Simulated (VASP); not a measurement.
Input of a VASP 6.6.1 run:

File INCAR:

```
SYSTEM = TiAgHg2
ALGO = Normal
EDIFF = 1E-8
ENCUT = 520
GGA = PS
ISIF = 2
ISMEAR = -1
LASPH = .True.
LCHARG = .False.
LEFG = .True.
LREAL = .False.
LWAVE = .False.
NBANDS = 32
NELM = 80
PREC = Accurate
SIGMA = 0.03
```

Contents of KPOINTS:

```
k-points
0
Gamma
  8 8 8
  0 0 0
```

File POSCAR:

```
TiAgHg2
1.0
    4.1221468118      0.0000000000      0.0000000000
    0.0000000000      4.1221468118      0.0000000000
    0.0000000000      0.0000000000      4.0327508568
Ti Ag Hg
1 1 2
Direct
    0.5000000000      0.5000000000      0.0000000000
    0.0000000000      0.0000000000      0.0000000000
    0.0000000000      0.5000000000      0.5000000000
    0.5000000000      0.0000000000      0.5000000000
```

Potentials or basis: VASP PAW PBE potentials, release 64 (Ti_sv, Ag, Hg).

Launch:

```sh
$ cat potpaw_PBE.64/Ti_sv/POTCAR potpaw_PBE.64/Ag/POTCAR potpaw_PBE.64/Hg/POTCAR > POTCAR
$ mpirun -np 1 vasp_std > vasp.out
```

(1) What does it give for the band gap on the k mesh?

(2) Estimate the pressure.

Answers

(1) zero (an odd number of electrons rules out a gap without spin polarisation).

(2) 11.3 GPa.

Caveat: the cell stands under pressure; without QUAD_EFG the Cq values of the log hold for a quadrupole moment of 1 mb, not for the nuclei; the PAW data sets were made with another functional, which shifts forces and pressure a little; spin-orbit coupling is left out, which moves the levels of the heavy elements.

Time and hardware: the VASP run behind this (4 atoms in its input) took 2 min of wall time on one MPI rank of Intel Xeon Platinum 8259CL (Skylake/Cascade Lake). The host was shared with other jobs.
